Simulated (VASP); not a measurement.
Set up this calculation in VASP 6.6.1, as the native input.

```yaml
Task: single point
Functional: r2SCAN
Potentials_or_basis: VASP PAW PBE potentials, release 64 (Ca_sv, Pd)
Cutoff: 520 eV
k_mesh: 14 × 14 × 14
Occupations: gaussian, width 0.15 eV
Spin: no spin polarisation
Dipole_correction: no
Further_INCAR_settings: ALGO = Normal; EDIFF = 1e-07; NBANDS = 17
```

Crystal: CaPd.

```
CELL_PARAMETERS angstrom
3.33040 0.00000 0.00000
0.00000 3.33040 0.00000
0.00000 0.00000 3.33040
ATOMIC_POSITIONS crystal
Ca 0.00000 0.00000 0.00000
Pd 0.50000 0.50000 0.50000
```

This cell differs from its parent crystal: strain -0.050 along x and y, -0.050 along z.

The input as run:

POSCAR

```
CaPd
1.0
    3.3304012060      0.0000000000      0.0000000000
    0.0000000000      3.3304012060      0.0000000000
    0.0000000000      0.0000000000      3.3304012060
Ca Pd
1 1
Direct
    0.0000000000      0.0000000000      0.0000000000
    0.5000000000      0.5000000000      0.5000000000
```

INCAR.step1

```
ALGO = Normal
EDIFF = 1E-4
ENCUT = 520
GGA = PE
ISMEAR = 0
LASPH = T
LCHARG = F
LREAL = F
LWAVE = T
NBANDS = 17
NELM = 100
PREC = Accurate
SIGMA = 0.15
```

INCAR.step2

```
ALGO = Normal
EDIFF = 1E-7
ENCUT = 520
ISIF = 2
ISMEAR = 0
ISTART = 1
LASPH = T
LCHARG = T
LELF = T
LMIXTAU = T
LREAL = F
LVHAR = T
LWAVE = F
METAGGA = R2SCAN
NBANDS = 17
NELM = 100
PREC = Accurate
SIGMA = 0.15
```

KPOINTS

```
k-points
0
Gamma
  14 14 14
```

Potentials or basis: VASP PAW PBE potentials, release 64 (Ca_sv, Pd).

Run with:

```sh
$ cat potpaw_PBE.64/Ca_sv/POTCAR potpaw_PBE.64/Pd/POTCAR > POTCAR
$ cp INCAR.step1 INCAR
$ mpirun -np 1 vasp_std > vasp.out
$ cp INCAR.step2 INCAR
$ mpirun -np 1 vasp_std > vasp.out
```

Results of the run:

| Item | Value |
| --- | --- |
| Pressure | 13.7 GPa |
| Band gap on the k mesh | zero (bands 10 and 11 overlap by 0.64 eV) |

Caveat: the cell differs from its parent crystal (strain -0.050 along x and y, -0.050 along z); the cell stands under pressure; the PAW data sets were made with another functional, which shifts forces and pressure a little.

Run time: 2.2 min on 1 thread of Intel(R) Xeon(R) 6975P-C (Granite Rapids) (shared host), peak memory 0.22 GiB.
